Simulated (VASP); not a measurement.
# CSO (R3m) in VASP: notebook

Runs on CSO. Level: PBEsol. Tasks: single point.

Everything below comes from runs of VASP 6.6.1. Logs are shortened: lines on timing, memory, paths and dates and some standing lists are left out, and cuts for length are marked.

## Step 1: The cell of the first run

Symmetry: R3m, No. 160, trigonal system. The conventional cell has a = 6.753 Å, b = 6.753 Å, c = 6.374 Å, α = 90.00°, β = 90.00°, γ = 120.00°. C (site symmetry 3m) has 1 O at 1.24 Å and 1 S at 1.64 Å within 1.7 Å. Within 2.2 Å of S (site symmetry 3m) lie 1 C at 1.64 Å. Within 1.7 Å of O (site symmetry 3m) lie 1 C at 1.24 Å.

## Step 2: Single point, PBEsol (strain +0.025 along x and y, +0.050 along z)

INCAR

```
SYSTEM = CSO
PREC = Accurate
ENCUT = 600
EDIFF = 1E-6
ISMEAR = 0
SIGMA = 0.05
LREAL = .False.
LASPH = .True.
NELM = 120
ALGO = Normal
ISIF = 2
LWAVE = .False.
LCHARG = .False.
GGA = PS
NBANDS = 15
GGA_COMPAT = .False.
```

KPOINTS

```
regular mesh
0
Gamma
  6 6 6
  0 0 0
```

POSCAR

```
CSO
1.0
    3.3763387513      1.9493300869      2.1246955571
   -3.3763387513      1.9493300869      2.1246955571
    0.0000000000     -3.8986601738      2.1246955571
C S O
1 1 1
Direct
    0.7977030000      0.7977030000      0.7977030000
    0.5410040000      0.5410040000      0.5410040000
    0.9914930000      0.9914930000      0.9914930000
```

Potentials or basis: VASP PAW PBE potentials, release 64 (C, S, O).

Started as:

```console
> cat potpaw_PBE.64/C/POTCAR potpaw_PBE.64/S/POTCAR potpaw_PBE.64/O/POTCAR > POTCAR
> mpirun -np 1 vasp_std > vasp.out
```

OUTCAR:

```text
SYSTEM = CSO
   PREC = Accurate
   ENCUT = 600
   EDIFF = 1E-6
   ISMEAR = 0
   LREAL = .False.
   LASPH = .True.
   NELM = 120
   ISIF = 2
   GGA = PS

 ion  position               nearest neighbor table
   1  0.798  0.798  0.798-   3 1.24   2 1.64
   2  0.541  0.541  0.541-   1 1.64
   3  0.991  0.991  0.991-   1 1.24

  LATTYP: Found a trigonal (rhomboedric) cell.
 ALAT       =     4.4400317974
 COS(alpha) =    -0.1565112497

  Lattice vectors:

 A1 = (   3.3763387513,   1.9493300869,   2.1246955571)
 A2 = (  -3.3763387513,   1.9493300869,   2.1246955571)
 A3 = (   0.0000000000,  -3.8986601738,   2.1246955571)

Analysis of symmetry for initial positions (statically):
=====================================================================
 Subroutine PRICEL returns:
 Original cell was already a primitive cell.

 Routine SETGRP: Setting up the symmetry group for a
 trigonal (rhombohedral) supercell.

 Subroutine GETGRP returns: Found  6 space group operations
 (whereof  6 operations were pure point group operations)
 out of a pool of 12 trial point group operations.

The static configuration has the point symmetry C_3v.

Analysis of symmetry for dynamics (positions and initial velocities):
=====================================================================
 Subroutine PRICEL returns:
 Original cell was already a primitive cell.

 Routine SETGRP: Setting up the symmetry group for a
 trigonal (rhombohedral) supercell.

 Subroutine GETGRP returns: Found  6 space group operations
 (whereof  6 operations were pure point group operations)
 out of a pool of 12 trial point group operations.

The dynamic configuration has the point symmetry C_3v.

 Subroutine INISYM returns: Found  6 space group operations
 (whereof  6 operations are pure point group operations),
 and found     1 'primitive' translations

----------------------------------------------------------------------------------------

                                     Primitive cell

  volume of cell :      83.9034

  direct lattice vectors                    reciprocal lattice vectors
     3.376338751  1.949330087  2.124695557     0.148089406  0.085499458  0.156885222
    -3.376338751  1.949330087  2.124695557    -0.148089406  0.085499458  0.156885222
     0.000000000 -3.898660174  2.124695557     0.000000000 -0.170998917  0.156885222

  length of vectors
     4.440031797  4.440031797  4.440031797     0.232063789  0.232063789  0.232063789

  position of ions in fractional coordinates (direct lattice)
     0.797703000  0.797703000  0.797703000
     0.541004000  0.541004000  0.541004000
     0.991493000  0.991493000  0.991493000

  ion indices of the primitive-cell ions
   primitive index   ion index
                 1           1
                 2           2
                 3           3

----------------------------------------------------------------------------------------

 KPOINTS: regular mesh

Automatic generation of k-mesh.
 Grid dimensions read from file:
 generate k-points for:    6    6    6

 Generating k-lattice:

  Cartesian coordinates                     Fractional coordinates (reciprocal lattice)
     0.024681568  0.014249910  0.026147537     0.166666667  0.000000000 -0.000000000
    -0.024681568  0.014249910  0.026147537     0.000000000  0.166666667 -0.000000000
     0.000000000 -0.028499819  0.026147537    -0.000000000 -0.000000000  0.166666667

  Length of vectors
     0.038677298  0.038677298  0.038677298

  Shift w.r.t. Gamma in fractional coordinates (k-lattice)
     0.000000000  0.000000000  0.000000000

 Subroutine IBZKPT returns following result:
 ===========================================

 Found     32 irreducible k-points:

 Following reciprocal coordinates:
            Coordinates               Weight
  0.000000  0.000000  0.000000      1.000000
  0.166667 -0.000000  0.000000      6.000000
  0.333333 -0.000000  0.000000      6.000000
  0.500000 -0.000000  0.000000      3.000000
  0.166667  0.166667  0.000000      6.000000
  0.333333  0.166667  0.000000     12.000000
[... 16 lines left out ...]
  0.500000  0.500000  0.166667      6.000000
 -0.333333  0.500000  0.166667     12.000000
 [... further k-points ...]
   k-points           NKPTS =     32   k-points in BZ     NKDIM =     32   number of bands    NBANDS=     15
   number of dos      NEDOS =    301   number of ions     NIONS =      3
   total plane-waves  NPLWV =  46656
   dimension x,y,z NGX =    36 NGY =   36 NGZ =   36
   dimension x,y,z NGXF=    72 NGYF=   72 NGZF=   72
   ions per type =               1   1   1
   NGX,Y,Z   is equivalent  to a cutoff of  13.48, 13.48, 13.48 a.u.
   NGXF,Y,Z  is equivalent  to a cutoff of  26.96, 26.96, 26.96 a.u.
 SYSTEM =  CSO
   PREC   = accura    normal or accurate (medium, high low for compatibility)
   ISTART =      0    job   : 0-new  1-cont  2-samecut
   ICHARG =      2    charge: 1-file 2-atom 10-const
   ISPIN  =      1    spin polarized calculation?
   LNONCOLLINEAR =      F non collinear calculations
   LSORBIT =      F    spin-orbit coupling
   LASPH  =      T    aspherical Exc in radial PAW
   ENCUT  =  600.0 eV  44.10 Ry    6.64 a.u.   8.87  8.87  8.87*2*pi/ulx,y,z
   NELM   =    120;   NELMIN=  2; NELMDL= -5     # of ELM steps
   EDIFF  = 0.1E-05   stopping-criterion for ELM
   LREAL  =      F    real-space projection
   EDIFFG = 0.1E-04   stopping-criterion for IOM
   NSW    =      0    number of steps for IOM
   IBRION =     -1    ionic relax: 0-MD 1-quasi-New 2-CG
   NFREE  =      0    steps in history (QN), initial steepest desc. (CG)
   ISIF   =      2    stress and relaxation
   ISYM   =      2    0-nonsym 1-usesym 2-fastsym
   POTIM  = 0.5000    time-step for ionic-motion
   TEBEG  =    0.0;   TEEND  =   0.0 temperature during run
   PSTRESS=    0.0 pullay stress
   NELECT =      16.0000    total number of electrons
   NUPDOWN=      -1.0000    fix difference up-down
   EMIN   =  10.00;   EMAX   =-10.00  energy-range for DOS
   EFERMI =   0.00;   METHOD = LEGACY
   ISMEAR =     0;   SIGMA  =   0.05  broadening in eV -4-tet -1-fermi 0-gaus
   EFERMI_NEDOS =   21; number of points for ismear=-14 and -15
   IALGO  =     38    algorithm
   IMIX   =      4    mixing-type and parameters
     AMIX     =   0.40;   BMIX     =  1.00
     AMIX_MAG =   1.60;   BMIX_MAG =  1.00
  volume/ion in A,a.u.               =      27.97       188.74
  Fermi-wavevector in a.u.,A,eV,Ry     =   0.942298  1.780685 12.080966  0.887926
  Thomas-Fermi vector in A             =   2.069894
   LORBIT       =      0    0 simple, 1 ext, 2 COOP (PROOUT), +10 PAW based schemes
   GGA     = PS    functional components
   LHFCALC =     F    Hartree Fock is set to
   AEXX    =    0.0000 exact exchange contribution
   IVDW    =     0    specifies the selected vdW correction
   LEPSILON=     F    determine dielectric tensor
   LRPA    =     F    only Hartree local field effects (RPA)
 non-spin polarized calculation
 Gauss-broadening in eV      SIGMA  =   0.05
  energy-cutoff  :      600.00
  volume of cell :       83.90
 maximum number of plane-waves:      2830
   NGX = 17   NGY = 17   NGZ = 17

 number of electron      15.9999999 magnetization

 Free energy of the ion-electron system (eV)
  ---------------------------------------------------
  ext. energy  EPLUGINS =         0.00000000
  ---------------------------------------------------
  free energy    TOTEN  =       -20.27973772 eV

  energy without entropy =      -20.27973772  energy(sigma->0) =      -20.27973772

 E-fermi :  -2.8103     XC(G=0):  -6.4653

 val. band max:       -3.0838036861   @ k =   0.5000  -0.0000   0.0000
 cond. band min:       1.4024354144   @ k =   0.0000   0.0000   0.0000
 fundamental gap:      4.4862391005
 Fermi energy:        -2.8102999200

 k-point     1 :       0.0000    0.0000    0.0000
  band No.  band energies     occupation
      1     -23.4364      2.00000
      2     -15.9190      2.00000
      3      -9.5243      2.00000
      4      -7.1558      2.00000
      5      -6.7354      2.00000
      6      -6.7354      2.00000
      7      -3.2063      2.00000
      8      -3.2063      2.00000
      9       1.4024      0.00000
     10       1.4024      0.00000
     11       2.1259      0.00000
     12       4.8416      0.00000
     13       8.3112      0.00000
     14       8.3112      0.00000
     15       9.7452      0.00000

 k-point     2 :       0.1667   -0.0000    0.0000
  band No.  band energies     occupation
      1     -23.4347      2.00000
      2     -15.9169      2.00000
      3      -9.4639      2.00000
      4      -7.2624      2.00000
      5      -6.7886      2.00000
      6      -6.7382      2.00000
      7      -3.2705      2.00000
      8      -3.1762      2.00000
      9       1.4149      0.00000
     10       1.4976      0.00000
     11       2.5133      0.00000
     12       4.8378      0.00000
     13       7.8847      0.00000
     14       8.0687      0.00000
     15       9.4678      0.00000

 k-point     3 :       0.3333   -0.0000    0.0000
  band No.  band energies     occupation
      1     -23.4313      2.00000
      2     -15.9126      2.00000
      3      -9.3240      2.00000
      4      -7.5018      2.00000
      5      -6.8802      2.00000
      6      -6.7438      2.00000
      7      -3.3902      2.00000
      8      -3.1150      2.00000
      9       1.4381      0.00000
     10       1.7342      0.00000
     11       3.3963      0.00000
     12       4.8661      0.00000
     13       6.9195      0.00000
     14       7.3018      0.00000
     15       9.6121      0.00000
[... 343 lines left out ...]
 k-point    23 :       0.5000    0.5000    0.1667
  band No.  band energies     occupation
      1     -23.4236      2.00000
      2     -15.8620      2.00000
      3      -9.4829      2.00000
      4      -7.3050      2.00000
      5      -7.1259      2.00000
      6      -6.8652      2.00000
      7      -3.3068      2.00000
      8      -3.2920      2.00000
      9       1.5865      0.00000
     10       1.8097      0.00000
     11       3.3113      0.00000
     12       5.7974      0.00000
     13       7.0071      0.00000
     14       7.6652      0.00000
     15       8.5049      0.00000

 k-point    24 :      -0.3333    0.5000    0.1667
  band No.  band energies     occupation
      1     -23.4248      2.00000
      2     -15.8765      2.00000
      3      -9.3538      2.00000
      4      -7.4836      2.00000
      5      -7.0519      2.00000
      6      -6.8570      2.00000
      7      -3.3963      2.00000
      8      -3.2679      2.00000
      9       1.6576      0.00000
     10       1.9059      0.00000
     11       3.6815      0.00000
     12       5.6460      0.00000
     13       6.5588      0.00000
     14       7.2409      0.00000
     15       8.5438      0.00000

 [... further k-points ...]

------------------------ aborting loop because EDIFF is reached ----------------------------------------

  FORCE on cell =-STRESS in cart. coord.  units (eV):
  Direction    XX          YY          ZZ          XY          YZ          ZX
  --------------------------------------------------------------------------------------
  -------------------------------------------------------------------------------------
  Total       -0.0942093     -0.0942093    -11.9435791      0.0000000      0.0000000      0.0000000
  in kB       -1.7989754     -1.7989754   -228.0687139      0.0000000      0.0000000      0.0000000
  external PRESSURE =     -77.2222215 kB  Pullay stress =       0.0000000 kB

 VOLUME and BASIS-vectors are now :
 -----------------------------------------------------------------------------
  energy-cutoff  :      600.00
  volume of cell :       83.90
      direct lattice vectors                 reciprocal lattice vectors
     3.376338751  1.949330087  2.124695557     0.148089406  0.085499458  0.156885222
    -3.376338751  1.949330087  2.124695557    -0.148089406  0.085499458  0.156885222
     0.000000000 -3.898660174  2.124695557     0.000000000 -0.170998917  0.156885222

 POSITION                                       TOTAL-FORCE (eV/Angst)
 -----------------------------------------------------------------------------------
      0.00000      0.00000      5.08463         0.000000      0.000000      1.785359
      0.00000      0.00000      3.44841         0.000000     -0.000000      3.308851
      0.00000      0.00000      6.31986         0.000000      0.000000     -5.094211
 -----------------------------------------------------------------------------------
    total drift:                                0.000000     -0.000000     -0.000020

  FREE ENERGIE OF THE ION-ELECTRON SYSTEM (eV)
  ---------------------------------------------------
  free  energy   TOTEN  =       -20.2797377214 eV

  energy  without entropy=      -20.2797377214  energy(sigma->0) =      -20.27973772
```

Run time: 31 s. Hardware: 1 thread of Intel Xeon (Emerald Rapids), shared host; peak memory 0.22 GiB.

Results:

- Free energy: -20.2797 eV
- Pressure: -7.7 GPa
- Largest force: 5.094 eV/Å
- Band gap on the k mesh: 4.49 eV (least direct gap 4.53 eV)

Forces in eV/Å, atoms in the order of the input:
```
C    0.000  0.000  1.785
S    0.000  0.000  3.309
O    0.000  0.000 -5.094
```

Levels at points of the mesh, in eV from the valence-band top:
```csv
k point,band 6,band 7,band 8,band 9,band 10,band 11
"(0.00, 0.00, 0.00)",-3.65,-0.12,-0.12,4.49,4.49,5.21
"(0.50, 0.00, 0.00)",-3.66,-0.36,0.00,4.53,4.95,7.11
"(0.50, 0.50, 0.00)",-3.72,-0.16,-0.13,4.52,4.83,6.25
"(0.50, 0.50, 0.50)",-3.95,-0.41,-0.41,5.10,5.10,6.75
```

Caveat: the cell differs from its parent crystal (strain +0.025 along x and y, +0.050 along z); the stress differs along the axes, from -23 to -0 GPa; this functional lacks dispersion, which holds the molecules together, so the pressure and a relaxed volume are unreliable; the PAW data sets were made with another functional, which shifts forces and pressure a little. A k mesh can miss the band edges.

## Step 3: Single point, PBEsol (strain -0.025 along x and y, +0.000 along z)

INCAR is that of step 2.

KPOINTS is that of step 2.

POSCAR

```
CSO
1.0
    3.2116393000      1.8542408144      2.0235195782
   -3.2116393000      1.8542408144      2.0235195782
    0.0000000000     -3.7084816288      2.0235195782
C S O
1 1 1
Direct
    0.7977030000      0.7977030000      0.7977030000
    0.5410040000      0.5410040000      0.5410040000
    0.9914930000      0.9914930000      0.9914930000
```

Potentials or basis: VASP PAW PBE potentials, release 64 (C, S, O).

Started as:

```console
> cat potpaw_PBE.64/C/POTCAR potpaw_PBE.64/S/POTCAR potpaw_PBE.64/O/POTCAR > POTCAR
> mpirun -np 1 vasp_std > vasp.out
```

Wall time 32 s (1 thread of Intel Xeon (Emerald Rapids), shared host); peak memory 0.22 GiB.

Results (log left out):

* Free energy: -20.5962 eV
* Pressure: -0.5 GPa
* Largest force: 0.221 eV/Å
* Band gap on the k mesh: 4.87 eV (least direct gap 4.97 eV)

Forces in eV/Å, atoms in the order of the input:
```
C    0.000  0.000  0.115
S    0.000  0.000  0.106
O    0.000  0.000 -0.221
```

Stress tensor (GPa, compression positive):
```
-0.08  0.00  0.00
 0.00 -0.08  0.00
 0.00  0.00 -1.28
```

Levels at points of the mesh, in eV from the valence-band top:
| k point | band 5 | band 6 | band 7 | band 8 | band 9 | band 10 | band 11 | band 12 |
| --- | --- | --- | --- | --- | --- | --- | --- | --- |
| (0.00, 0.00, 0.00) | -4.12 | -4.04 | -0.17 | -0.17 | 4.89 | 4.89 | 5.63 | 8.72 |
| (0.50, 0.00, 0.00) | -4.24 | -4.14 | -0.48 | 0.00 | 4.97 | 5.50 | 8.06 | 8.56 |
| (0.50, 0.50, 0.00) | -4.26 | -4.11 | -0.19 | -0.18 | 4.92 | 5.31 | 7.06 | 8.93 |
| (0.50, 0.50, 0.50) | -4.51 | -4.51 | -0.54 | -0.54 | 5.72 | 5.72 | 7.52 | 9.68 |

Caveat: the cell differs from its parent crystal (strain -0.025 along x and y, +0.000 along z); this functional lacks dispersion, which holds the molecules together, so the pressure and a relaxed volume are unreliable; the PAW data sets were made with another functional, which shifts forces and pressure a little. A k mesh can miss the band edges.

## Step 4: Single point, PBEsol (strain -0.025 along x and y, +0.025 along z)

INCAR

```
ALGO = Normal
EDIFF = 1E-6
ENCUT = 600
GGA = PS
GGA_COMPAT = F
ISIF = 2
ISMEAR = 0
LASPH = T
LCHARG = F
LREAL = F
LWAVE = F
NBANDS = 15
NELM = 120
PREC = Accurate
SIGMA = 0.05
```

KPOINTS

```
k-points
0
Gamma
  6 6 6
```

POSCAR

```
CSO
1.0
    3.2116393000      1.8542408144      2.0741075676
   -3.2116393000      1.8542408144      2.0741075676
    0.0000000000     -3.7084816288      2.0741075677
C S O
1 1 1
Direct
    0.7977030000      0.7977030000      0.7977030000
    0.5410040000      0.5410040000      0.5410040000
    0.9914930000      0.9914930000      0.9914930000
```

Started as:

```console
> cat potpaw_PBE.64/C/POTCAR potpaw_PBE.64/S/POTCAR potpaw_PBE.64/O/POTCAR > POTCAR
> mpirun -np 1 vasp_std > vasp.out
```

It took 30 s on 1 thread of Intel Xeon (Emerald Rapids), shared host; peak memory 0.22 GiB.

It converged, with:

```yaml
Free_energy: -20.5060 eV
Pressure: -4.9 GPa
Largest_force: 2.915 eV/Å
Band_gap_on_the_k_mesh: 4.63 eV (least direct gap 4.65 eV)
```

Forces in eV/Å, atoms in the order of the input:
```
C    0.000  0.000  1.029
S    0.000  0.000  1.886
O    0.000  0.000 -2.915
```

Stress tensor (GPa, compression positive):
```
 -0.07   0.00   0.00
  0.00  -0.07   0.00
  0.00   0.00 -14.56
```

Levels at points of the mesh, in eV from the valence-band top:
```tsv
k point	band 6	band 7	band 8	band 9	band 10	band 11
(0.00, 0.00, 0.00)	-3.88	-0.18	-0.18	4.63	4.63	5.43
(0.50, 0.00, 0.00)	-3.89	-0.47	0.00	4.65	5.22	7.64
(0.50, 0.50, 0.00)	-3.96	-0.19	-0.19	4.67	5.08	6.63
(0.50, 0.50, 0.50)	-4.28	-0.52	-0.52	5.43	5.43	7.05
```

Caveat: the cell differs from its parent crystal (strain -0.025 along x and y, +0.025 along z); the stress differs along the axes, from -15 to -0 GPa; this functional lacks dispersion, which holds the molecules together, so the pressure and a relaxed volume are unreliable; the PAW data sets were made with another functional, which shifts forces and pressure a little.

[end of part 1 of 2]
